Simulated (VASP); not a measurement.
The system is CaGaSiH.

```xyz
4
Lattice="4.0911 0.0000 0.0000 -2.0456 3.5430 0.0000 0.0000 0.0000 4.7628" Properties=species:S:1:pos:R:3 pbc="T T T"
Ca    0.0000    2.3620    0.0000
Ga    0.0000    0.0000    2.6519
Si    2.0456    1.1810    2.0656
H     0.0000    0.0000    4.4056
```

Base run:

* Program: VASP 6.6.1
* Functional: LDA
* Potentials or basis: VASP PAW LDA potentials, release 64 (Ca_sv, Ga_d, Si, H)
* Cutoff: 520 eV
* k mesh: 12 × 12 × 8
* Occupations: gaussian, width 0.03 eV
* Spin: no spin polarisation

Its results: band gap on the k mesh 0.11 eV, indirect (least direct gap 1.25 eV); pressure -4.3 GPa; largest force 0.039 eV/Å.

Q: The run is repeated on the same cell with these changes: k mesh from 12 × 12 × 8 to 9 × 9 × 8; further incar settings from ALGO = Fast; EDIFF = 1e-06; NBANDS = 22 to ALGO = Fast; EDIFF = 1e-07; NBANDS = 22. What comes out?

A: Band gap on the k mesh 0.16 eV, indirect (least direct gap 1.25 eV); pressure -4.3 GPa; largest force 0.039 eV/Å.

Caveats: an odd mesh through Γ misses points on the zone boundary, where band edges often lie (some runs).

Of two timed runs behind this (LDA single point; inputs of 4 atoms), the shorter took 2.7 min of wall time and the longer 3.4 min, on one MPI rank of Intel Xeon Platinum 8488C (Sapphire Rapids). Launch command: `mpirun -np 1 vasp_std > vasp.out`. The hosts were shared, so the times are rough.
